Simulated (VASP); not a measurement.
Computed with TPSS meta-GGA, VASP's PBE PAW potentials (set 64) (plane waves; VASP 6.6.1). For the first row: Settings: 520 eV cut-off, 13×13×13 Γ-centred mesh, Gaussian smearing of 0.050 eV, potentials C.

```json
[
 {"system": "C (diamond)", "energy (eV/atom)": "-10.4491"},
 {"system": "C atom", "energy (eV/atom)": "-3.2168"}
]
```

Atoms are spin-polarised in a large box without symmetry, with the spin fixed by Hund's rule, and may not be in the lowest state of each functional; no zero-point energy is added.

The references average (2×(-3.2168))/2 = -3.2168 eV, so the cohesive energy is -3.2168 − (-10.4491) = 7.232 eV/atom. Measured: 7.550 eV/atom at 0 K (as given by Daniel Mejia-Rodriguez et al., Physical Review B (2018), arXiv:1807.09216; static lattice: zero-point vibration energy added).

The compound is C in the diamond structure.
